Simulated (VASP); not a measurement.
**Adsorption of SO2 on the (1 1 1) face of CuI**

Wanted: the adsorption energy and geometry of SO2 on the (1 1 1) face of CuI. The molecule starts over a top site, tilted. The start is a cell from a database of measured crystal structures.

Program: VASP 6.6.1. Level of theory: RPBE; plane waves and PAW (Cu, I), in the first sound run; inputs show where later runs differ. Results are calculated unless marked as measured.

The database entry behind the starting cell differs from later determinations by our own check (about 0.15 % long (mineral sample)), so it need not match the best structure at ambient conditions.

## Step 1: The structure

The cell holds 16 atoms: 8 Cu and 8 I. Its edges and angles: a = 8.574 Å, b = 8.574 Å, c = 23.802 Å, α = 90.0°, β = 90.0°, γ = 120.0°. It derives from CuI. the (1 1 1) slab of CuI, cut from the database cell. Vacuum lies along c.

As a file:

```cif
data_structure
_symmetry_space_group_name_H-M 'P 1'
_symmetry_Int_Tables_number 1
_cell_length_a 8.5744
_cell_length_b 8.5744
_cell_length_c 23.8016
_cell_angle_alpha 90.000
_cell_angle_beta 90.000
_cell_angle_gamma 120.000
_cell_volume 1515.45
loop_
_atom_site_label
_atom_site_type_symbol
_atom_site_fract_x
_atom_site_fract_y
_atom_site_fract_z
_atom_site_occupancy
Cu1 Cu 0.50000 0.00000 0.32435 1
Cu2 Cu 0.50000 0.50000 0.32435 1
Cu3 Cu 0.00000 0.00000 0.32435 1
Cu4 Cu 0.00000 0.50000 0.32435 1
Cu5 Cu 0.66667 0.83333 0.47142 1
Cu6 Cu 0.66667 0.33333 0.47142 1
Cu7 Cu 0.16667 0.83333 0.47142 1
Cu8 Cu 0.16667 0.33333 0.47142 1
I9 I 0.16667 0.83333 0.36112 1
I10 I 0.16667 0.33333 0.36112 1
I11 I 0.66667 0.83333 0.36112 1
I12 I 0.66667 0.33333 0.36112 1
I13 I 0.33333 0.66667 0.50818 1
I14 I 0.33333 0.16667 0.50818 1
I15 I 0.83333 0.66667 0.50818 1
I16 I 0.83333 0.16667 0.50818 1
```

## Step 2: Relaxing the slab

The free atoms relax, while those held by selective dynamics keep their cut positions.

INCAR reads:

```
SYSTEM = CuI
PREC = Normal
ENCUT = 400
EDIFF = 1E-05
NELM = 120
ISMEAR = 0
SIGMA = 0.05
LREAL = Auto
ALGO = Fast
GGA = RP
NBANDS = 89
LORBIT = 11
LWAVE = .FALSE.
LCHARG = .FALSE.
NCORE = 4
IBRION = 2
NSW = 40
ISIF = 2
EDIFFG = -0.03
POTIM = 0.4
MAXMIX = 40
IDIPOL = 3
LDIPOL = .TRUE.
DIPOL = 0.5 0.5 0.416
```

POSCAR reads:

```
CuI
1.0
    8.5743768287      0.0000000000      0.0000000000
   -4.2871884143      7.4256281552      0.0000000000
    0.0000000000      0.0000000000     23.8015933526
Cu I
8 8
Selective dynamics
Direct
    0.5000000000      0.0000000000      0.3243480300  F F F
    0.5000000000      0.5000000000      0.3243480300  F F F
    0.0000000000      0.0000000000      0.3243480300  F F F
    0.0000000000      0.5000000000      0.3243480300  F F F
    0.6666666700      0.8333333300      0.4714169600  T T T
    0.6666666700      0.3333333300      0.4714169600  T T T
    0.1666666700      0.8333333300      0.4714169600  T T T
    0.1666666700      0.3333333300      0.4714169600  T T T
    0.1666666700      0.8333333300      0.3611152600  F F F
    0.1666666700      0.3333333300      0.3611152600  F F F
    0.6666666700      0.8333333300      0.3611152600  F F F
    0.6666666700      0.3333333300      0.3611152600  F F F
    0.3333333300      0.6666666700      0.5081841900  T T T
    0.3333333300      0.1666666700      0.5081841900  T T T
    0.8333333300      0.6666666700      0.5081841900  T T T
    0.8333333300      0.1666666700      0.5081841900  T T T
```

KPOINTS reads:

```
Automatic mesh
0
Gamma
2 2 1
0 0 0
```

PAW data sets: Cu and I (PBE family, release 64).

On the command line:

```console
$ mpirun -np 4 vasp_std
```

Log:

```text
[banner, memory and clock lines left out]
running    4 mpi-ranks, on    1 nodes
 distrk:  each k-point on    4 cores,    1 groups
 distr:  one band on    4 cores,    1 groups

 POSCAR found type information on POSCAR CuI
 POSCAR found :  2 types and      16 ions
|                                                                             |
|               ----> ADVICE to this user running VASP <----                  |
|                                                                             |
|     You enforced a specific xc type in the INCAR file but a different       |
|     [... a line on the potential file left out ...]
|     I HOPE YOU KNOW WHAT YOU ARE DOING!                                     |
|                                                                             |

 LDA part: xc-table for (Slater+PW92), standard interpolation
 POSCAR, INCAR and KPOINTS ok, starting setup
 FFT: planning ... GRIDC
 FFT: planning ... GRID_SOFT
 FFT: planning ... GRID
 WAVECAR not read
 entering main loop
       N       E                     dE             d eps       ncg     rms          rms(c)
DAV:   1     0.110063410880E+04    0.11006E+04   -0.40645E+04   356   0.103E+03
DAV:   2     0.133632461702E+03   -0.96700E+03   -0.90362E+03   374   0.287E+02
DAV:   3    -0.251356153520E+02   -0.15877E+03   -0.15493E+03   504   0.130E+02
DAV:   4    -0.387235126684E+02   -0.13588E+02   -0.13419E+02   544   0.455E+01
DAV:   5    -0.390208977956E+02   -0.29739E+00   -0.29712E+00   560   0.768E+00    0.129E+01
RMM:   6    -0.373467923333E+02    0.16741E+01   -0.19335E+01   359   0.317E+01    0.784E+00
RMM:   7    -0.369444877358E+02    0.40230E+00   -0.48168E+00   374   0.175E+01    0.486E+00
RMM:   8    -0.371514947070E+02   -0.20701E+00   -0.27535E+00   467   0.415E+00    0.156E+00
RMM:   9    -0.370630742623E+02    0.88420E-01   -0.30074E-01   374   0.322E+00    0.681E-01
RMM:  10    -0.370682293503E+02   -0.51551E-02   -0.21141E-01   422   0.179E+00    0.406E-01
RMM:  11    -0.370644317143E+02    0.37976E-02   -0.28555E-02   376   0.807E-01    0.253E-01
RMM:  12    -0.370646218726E+02   -0.19016E-03   -0.10678E-02   407   0.464E-01    0.105E-01
RMM:  13    -0.370644458115E+02    0.17606E-03   -0.34546E-03   417   0.286E-01    0.613E-02
RMM:  14    -0.370647926066E+02   -0.34680E-03   -0.15804E-03   378   0.188E-01    0.520E-02
RMM:  15    -0.370649701366E+02   -0.17753E-03   -0.81031E-04   396   0.163E-01    0.175E-02
RMM:  16    -0.370655099491E+02   -0.53981E-03   -0.41795E-04   418   0.614E-02    0.156E-02
RMM:  17    -0.370658401978E+02   -0.33025E-03   -0.83612E-05   307   0.406E-02    0.119E-02
RMM:  18    -0.370660582758E+02   -0.21808E-03   -0.65797E-05   284   0.304E-02    0.899E-03
RMM:  19    -0.370661666985E+02   -0.10842E-03   -0.24929E-05   223   0.297E-02    0.566E-03
RMM:  20    -0.370661878247E+02   -0.21126E-04   -0.85922E-06   213   0.182E-02    0.312E-03
RMM:  21    -0.370662273850E+02   -0.39560E-04   -0.94319E-06   213   0.156E-02    0.330E-03
RMM:  22    -0.370662375905E+02   -0.10205E-04   -0.62460E-06   212   0.200E-02    0.277E-03
RMM:  23    -0.370662452673E+02   -0.76768E-05   -0.24778E-06   212   0.106E-02
   1 F= -.37066245E+02 E0= -.37066245E+02  d E =-.370662E+02
 curvature:   0.00 expect dE= 0.000E+00 dE for cont linesearch  0.000E+00
 trial: gam= 0.00000 g(F)=  0.234E-01 g(S)=  0.000E+00 ort = 0.000E+00 (trialstep = 0.100E+01)
 search vector abs. value=  0.234E-01
 bond charge predicted
       N       E                     dE             d eps       ncg     rms          rms(c)
DAV:   1    -0.370805728620E+02   -0.14335E-01   -0.52372E+00   424   0.650E+00    0.297E-01
RMM:   2    -0.370835467071E+02   -0.29738E-02   -0.53003E-02   386   0.151E+00    0.296E-01
RMM:   3    -0.370884556348E+02   -0.49089E-02   -0.28484E-02   399   0.975E-01    0.293E-01
RMM:   4    -0.370873501067E+02    0.11055E-02   -0.13940E-02   379   0.744E-01    0.926E-02
RMM:   5    -0.370880094141E+02   -0.65931E-03   -0.83435E-03   396   0.337E-01    0.764E-02
RMM:   6    -0.370882160308E+02   -0.20662E-03   -0.20784E-03   408   0.136E-01    0.141E-01
RMM:   7    -0.370882664369E+02   -0.50406E-04   -0.36710E-04   367   0.966E-02    0.974E-02
RMM:   8    -0.370881335445E+02    0.13289E-03   -0.62597E-04   374   0.850E-02    0.546E-02
RMM:   9    -0.370881488222E+02   -0.15278E-04   -0.79690E-05   303   0.475E-02    0.512E-02
RMM:  10    -0.370881440127E+02    0.48094E-05   -0.23078E-05   238   0.164E-02
   2 F= -.37088144E+02 E0= -.37088144E+02  d E =-.218987E-01
[... from here on, the cycles between the ionic steps are left out ...]
   3 F= -.37140163E+02 E0= -.37140163E+02  d E =-.739180E-01
   4 F= -.37193978E+02 E0= -.37193978E+02  d E =-.127732E+00
   5 F= -.37197549E+02 E0= -.37197549E+02  d E =-.131303E+00
   6 F= -.37198133E+02 E0= -.37198133E+02  d E =-.131887E+00
   7 F= -.37222546E+02 E0= -.37222546E+02  d E =-.244139E-01
   8 F= -.37268351E+02 E0= -.37268351E+02  d E =-.702187E-01
   9 F= -.37255991E+02 E0= -.37255991E+02  d E =-.578590E-01
  10 F= -.37277310E+02 E0= -.37277310E+02  d E =-.791774E-01
  11 F= -.37278485E+02 E0= -.37278485E+02  d E =-.803527E-01
  12 F= -.37287154E+02 E0= -.37287154E+02  d E =-.866898E-02
 trial-energy change:   -0.008669  1 .order   -0.008579   -0.009541   -0.007617
 step:  24.6061(harm= 39.1873)  dis= 0.11997  next Energy=   -37.296058 (dE=-0.176E-01)
 bond charge predicted
       N       E                     dE             d eps       ncg     rms          rms(c)
DAV:   1    -0.371820484209E+02    0.10511E+00   -0.16900E+02   446   0.401E+01    0.151E+00
RMM:   2    -0.372709245844E+02   -0.88876E-01   -0.95146E-01   402   0.427E+00    0.799E-01
RMM:   3    -0.372954661031E+02   -0.24542E-01   -0.22114E-01   423   0.193E+00    0.550E-01
RMM:   4    -0.372985765495E+02   -0.31104E-02   -0.33285E-02   460   0.646E-01    0.397E-01
RMM:   5    -0.372984682649E+02    0.10828E-03   -0.31905E-03   439   0.181E-01    0.215E-01
RMM:   6    -0.372979955078E+02    0.47276E-03   -0.10737E-03   406   0.110E-01    0.111E-01
RMM:   7    -0.372983606935E+02   -0.36519E-03   -0.48877E-04   377   0.110E-01    0.577E-02
RMM:   8    -0.372984516399E+02   -0.90946E-04   -0.33956E-04   357   0.560E-02    0.389E-02
RMM:   9    -0.372984491908E+02    0.24491E-05   -0.13785E-04   310   0.681E-02    0.259E-02
RMM:  10    -0.372984532530E+02   -0.40622E-05   -0.39234E-05   255   0.291E-02
  13 F= -.37298453E+02 E0= -.37298453E+02  d E =-.199681E-01
 curvature: -34.40 expect dE=-0.494E-02 dE for cont linesearch -0.435E-02
 trial: gam=-0.00925 g(F)=  0.144E-03 g(S)=  0.000E+00 ort = 0.585E-03 (trialstep = 0.112E+02)
 search vector abs. value=  0.133E-03
 reached required accuracy - stopping structural energy minimisation
```

Wall time 5.5 min (4 MPI ranks of Intel Xeon Platinum 8259CL at 2.50GHz (Skylake/Cascade Lake), shared host); peak memory 1.1 GiB.

The logs omit lines about the potential files and the build; timing stands in the text.

Parts of OUTCAR (step 2):

```text
ion  position               nearest neighbor table
   1  0.500  0.000  0.324-  12 2.63   9 2.63  11 2.63
   2  0.500  0.500  0.324-  11 2.63  10 2.63  12 2.63
   3  0.000  0.000  0.324-  10 2.63  11 2.63   9 2.63
   4  0.000  0.500  0.324-   9 2.63  12 2.63  10 2.63
   5  0.667  0.833  0.471-  15 2.63  16 2.63  13 2.63  11 2.63
   6  0.667  0.333  0.471-  16 2.63  15 2.63  14 2.63  12 2.63
   7  0.167  0.833  0.471-  13 2.63  14 2.63  15 2.63   9 2.63
   8  0.167  0.333  0.471-  14 2.63  13 2.63  16 2.63  10 2.63
   9  0.167  0.833  0.361-   4 2.63   1 2.63   3 2.63   7 2.63
  10  0.167  0.333  0.361-   3 2.63   2 2.63   4 2.63   8 2.63
  11  0.667  0.833  0.361-   2 2.63   3 2.63   1 2.63   5 2.63
  12  0.667  0.333  0.361-   1 2.63   4 2.63   2 2.63   6 2.63
  13  0.333  0.667  0.508-   7 2.63   8 2.63   5 2.63
  14  0.333  0.167  0.508-   8 2.63   7 2.63   6 2.63
  15  0.833  0.667  0.508-   5 2.63   6 2.63   7 2.63
  16  0.833  0.167  0.508-   6 2.63   5 2.63   8 2.63

  LATTYP: Found a hexagonal cell.
 ALAT       =     8.5743768287
 C/A-ratio  =     2.7758977507

 Subroutine GETGRP returns: Found  6 space group operations
 (whereof  6 operations were pure point group operations)

The static configuration has the point symmetry C_3v.

 Found      2 irreducible k-points:

   k-points           NKPTS =      2   k-points in BZ     NKDIM =      2   number of bands    NBANDS=     89

   dimension x,y,z NGX =    42 NGY =   42 NGZ =  120
   dimension x,y,z NGXF=    84 NGYF=   84 NGZF=  240

   ENCUT  =  400.0 eV  29.40 Ry    5.42 a.u.  13.98 13.98 38.81*2*pi/ulx,y,z

   NELECT =     144.0000    total number of electrons

 k-points in reciprocal lattice and weights: Automatic mesh
   0.00000000  0.00000000  0.00000000       0.250
   0.50000000  0.00000000  0.00000000       0.750

 dipolmoment           0.000000      0.000000      0.596734 electrons x Angstroem

 average (electrostatic) potential at core
       1 -72.4192       2 -72.4192       3 -72.4192       4 -72.4192       5 -71.7129
       6 -71.7129       7 -71.7129       8 -71.7129       9 -98.7985      10 -98.7985
      11 -98.7985      12 -98.7985      13 -97.7729      14 -97.7729      15 -97.7729
      16 -97.7729

 E-fermi :  -1.0442

 k-point     1 :       0.0000    0.0000    0.0000
  band No.  band energies     occupation
    ...
     68      -2.3764      2.00000
     69      -2.2908      2.00000
     70      -2.2907      2.00000
     71      -1.3249      2.00000
     72      -1.3249      2.00000
     73      -0.6213      0.00000
     74       0.0256      0.00000
     75       0.0256      0.00000
     76       0.0256      0.00000
     77       0.6945      0.00000
    ...

 k-point     2 :       0.5000    0.0000    0.0000
  band No.  band energies     occupation
    ...
     68      -2.3851      2.00000
     69      -2.3484      2.00000
     70      -2.3484      2.00000
     71      -1.8923      2.00000
     72      -1.8923      2.00000
     73      -0.0592      0.00000
     74      -0.0592      0.00000
     75       0.2548      0.00000
     76       0.2548      0.00000
     77       1.6280      0.00000
    ...

  Total        4.9269158      4.9269158     -1.9319695      0.0000000      0.0000000     -0.0000000
  in kB        5.2088749      5.2088749     -2.0425329      0.0000000      0.0000000     -0.0000000
  external PRESSURE =       2.7917390 kB  Pullay stress =       0.0000000 kB

  energy-cutoff  :      400.00
  volume of cell :     1515.45
      direct lattice vectors                 reciprocal lattice vectors
     8.574376829  0.000000000  0.000000000     0.116626551  0.067334371  0.000000000
    -4.287188414  7.425628155  0.000000000     0.000000000  0.134668742  0.000000000
     0.000000000  0.000000000 23.801593353     0.000000000  0.000000000  0.042013994

 POSITION                                       TOTAL-FORCE (eV/Angst)
 -----------------------------------------------------------------------------------
      4.28719      0.00000      7.72000        -0.000000     -0.000000      0.618175
      2.14359      3.71281      7.72000         0.000000     -0.000000      0.618175
      0.00000      0.00000      7.72000         0.000000     -0.000000      0.618175
     -2.14359      3.71281      7.72000         0.000000     -0.000000      0.618175
      2.14359      6.18802     11.68579        -0.000000     -0.000000      0.024135
      4.28719      2.47521     11.68579        -0.000000     -0.000000      0.024135
     -2.14359      6.18802     11.68579        -0.000000     -0.000000      0.024135
      0.00000      2.47521     11.68579        -0.000000      0.000000      0.024135
     -2.14359      6.18802      8.59512        -0.000000      0.000000     -0.660942
      0.00000      2.47521      8.59512        -0.000000      0.000000     -0.660942
      2.14359      6.18802      8.59512         0.000000      0.000000     -0.660942
      4.28719      2.47521      8.59512        -0.000000      0.000000     -0.660942
     -0.00000      4.95042     12.33595         0.000000      0.000000      0.018632
      2.14359      1.23760     12.33595         0.000000     -0.000000      0.018632
      4.28719      4.95042     12.33595         0.000000      0.000000      0.018632
      6.43078      1.23760     12.33595         0.000000     -0.000000      0.018632
 -----------------------------------------------------------------------------------
    total drift:                               -0.000117      0.000135     -0.046658

  FREE ENERGIE OF THE ION-ELECTRON SYSTEM (eV)
  ---------------------------------------------------
  free  energy   TOTEN  =       -37.2984532530 eV

  energy  without entropy=      -37.2984532530  energy(sigma->0) =      -37.29845325

 reached required accuracy - stopping structural energy minimisation

 vacuum level on the upper side and lower side of the slab         3.446         1.747

 total charge
# of ion       s       p       d       tot
------------------------------------------
    1        0.310   0.194   9.355   9.859
    2        0.310   0.194   9.355   9.859
    3        0.310   0.194   9.355   9.859
    4        0.310   0.194   9.355   9.859
    5        0.332   0.246   9.331   9.909
    6        0.332   0.246   9.331   9.909
    7        0.332   0.246   9.331   9.909
    8        0.332   0.246   9.331   9.909
    9        1.500   2.753   0.042   4.296
   10        1.500   2.753   0.042   4.296
   11        1.500   2.753   0.042   4.296
   12        1.500   2.753   0.042   4.296
   13        1.491   2.796   0.044   4.332
   14        1.491   2.796   0.044   4.332
   15        1.491   2.796   0.044   4.332
   16        1.491   2.796   0.044   4.332
--------------------------------------------------
tot         14.536  23.956  75.088 113.580
```

CONTCAR:

```
CuI
   1.00000000000000
     8.5743768287000002    0.0000000000000000    0.0000000000000000
    -4.2871884143000001    7.4256281552000001    0.0000000000000000
     0.0000000000000000    0.0000000000000000   23.8015933526000012
  Cu              I
     8     8
Selective dynamics
Direct
     0.5000000000000000    0.0000000000000000    0.3243480300000030   F   F   F
     0.5000000000000000    0.5000000000000000    0.3243480300000030   F   F   F
     0.0000000000000000    0.0000000000000000    0.3243480300000030   F   F   F
     0.0000000000000000    0.5000000000000000    0.3243480300000030   F   F   F
     0.6666666699999979    0.8333333300000021    0.4909666777245045   T   T   T
     0.6666666699999979    0.3333333300000021    0.4909666777245045   T   T   T
     0.1666666699999979    0.8333333300000021    0.4909666777245045   T   T   T
     0.1666666699999979    0.3333333300000021    0.4909666777245045   T   T   T
     0.1666666699999979    0.8333333300000021    0.3611152599999983   F   F   F
     0.1666666699999979    0.3333333300000021    0.3611152599999983   F   F   F
     0.6666666699999979    0.8333333300000021    0.3611152599999983   F   F   F
     0.6666666699999979    0.3333333300000021    0.3611152599999983   F   F   F
     0.3333333300000021    0.6666666699999979    0.5182824292134051   T   T   T
     0.3333333300000021    0.1666666699999979    0.5182824292134051   T   T   T
     0.8333333300000021    0.6666666699999979    0.5182824292134051   T   T   T
     0.8333333300000021    0.1666666699999979    0.5182824292134051   T   T   T
```

The gap is read on the k-mesh alone, so it is an upper bound where the band edges lie off the mesh. The PAW data sets were made with PBE, which is usual practice but a small mismatch for other functionals. The run keeps the 6 symmetry operations of its start, so it cannot find a distortion of lower symmetry.

The steps of the relaxation:

```tsv
step	energy less that of the first step (eV)	largest force (eV/Å)
1	0.0000	0.3895
2	-0.0219	0.3503
3	-0.0739	0.2472
4	-0.1277	0.1550
5	-0.1313	0.1734
6	-0.1319	0.2211
7	-0.1563	0.1790
8	-0.2021	0.0705
9	-0.1897	0.1453
10	-0.2111	0.0947
11	-0.2122	0.0760
12	-0.2209	0.0524
13	-0.2322	0.0241
```

The atoms that moved most (Å):

```tsv
atom	dx	dy	dz	length
Cu8	0.000	0.000	0.465	0.465
Cu7	0.000	0.000	0.465	0.465
Cu6	0.000	0.000	0.465	0.465
Cu5	0.000	0.000	0.465	0.465
I13	0.000	0.000	0.240	0.240
I14	0.000	0.000	0.240	0.240
I15	0.000	0.000	0.240	0.240
I16	0.000	0.000	0.240	0.240
```

Final coordinates:

```xyz
16
Lattice="8.5744 0.0000 0.0000 -4.2872 7.4256 0.0000 0.0000 0.0000 23.8016" Properties=species:S:1:pos:R:3
Cu    4.2872    0.0000    7.7200
Cu    2.1436    3.7128    7.7200
Cu    0.0000    0.0000    7.7200
Cu   -2.1436    3.7128    7.7200
Cu    2.1436    6.1880   11.6858
Cu    4.2872    2.4752   11.6858
Cu   -2.1436    6.1880   11.6858
Cu    0.0000    2.4752   11.6858
I    -2.1436    6.1880    8.5951
I     0.0000    2.4752    8.5951
I     2.1436    6.1880    8.5951
I     4.2872    2.4752    8.5951
I     0.0000    4.9504   12.3359
I     2.1436    1.2376   12.3359
I     4.2872    4.9504   12.3359
I     6.4308    1.2376   12.3359
```

A gap read on the k-mesh alone can miss the band edges.

Numbers from this step:

| Property | Result |
| --- | --- |
| electronic cycles | 183 |
| electrons | 144 |
| free energy (TOTEN) | -37.30 eV |
| Fermi energy | -1.044 eV |
| metallic | no |
| dipole moment | 0, 0, 0.5967 e·Å |
| gap on the k-mesh | 0.7036 eV |
| least direct gap on the k-mesh | 0.7036 eV |

The run ended after 13 ionic steps, 0.232 eV below its first step, once the forces on the free atoms met EDIFFG = -0.03.

VASP counts the dipole in electrons times Å, so a positive number points the physical dipole along −c.

(Continued in part 2 of 10.)

[Lines on the potential files, build, host, timing and source positions are cut from VASP's logs without a mark.]

[Logs are printed without paths, hosts, clocks, repeated set-up lines and the standing remarks that a program may print on its own settings, such as how far it seeks lower states.]

[Hosts, paths, dates, database ids (printed as entryN), source tags and the programs' standing remarks are cut or masked in the printed files.]

[Runs that stopped without an error message from VASP are left out.]

[In band tables of VASP the shares of atoms and orbitals are scaled to a sum of 1 inside the atoms' spheres.]
